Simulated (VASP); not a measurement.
A run of VASP 6.6.1:

File INCAR:

```
PREC = Accurate
ENCUT = 520
EDIFF = 1E-7
ISMEAR = -1
SIGMA = 0.05
LREAL = False
LASPH = True
NELM = 150
ALGO = Normal
ISIF = 2
LWAVE = False
LCHARG = False
ISPIN = 2
MAGMOM = 0 1
LORBIT = 11
LMAXMIX = 4
GGA = PE
NBANDS = 21
```

File KPOINTS:

```
Automatic mesh
0
Gamma
  11 11 11
```

File POSCAR:

```
NiPt
1.0
    1.3535998424      0.7815012334      4.2296453483
   -1.3535998424      0.7815012334      4.2296453483
    0.0000000000     -1.5630024668      4.2296453483
Pt Ni
1 1
Direct
    0.5000000000      0.5000000000      0.5000000000
    0.0000000000      0.0000000000      0.0000000000
```

Potentials or basis: VASP PAW PBE potentials, release 64 (Pt, Ni).

The run is started by

```console
$ cat potpaw_PBE.64/Pt/POTCAR potpaw_PBE.64/Ni/POTCAR > POTCAR
$ mpirun -np 1 vasp_std > vasp.out
```

Hardware: 1 thread of AMD EPYC 9R45 96-Core Processor (Zen 5), with other jobs on the host.

Question: How long does it take, and how much memory?

Answer: Run time: 4.3 min on 1 thread of AMD EPYC 9R45 96-Core Processor (Zen 5), on a shared host, peak memory 0.31 GiB. Counts: scf iterations 17, k points 146.
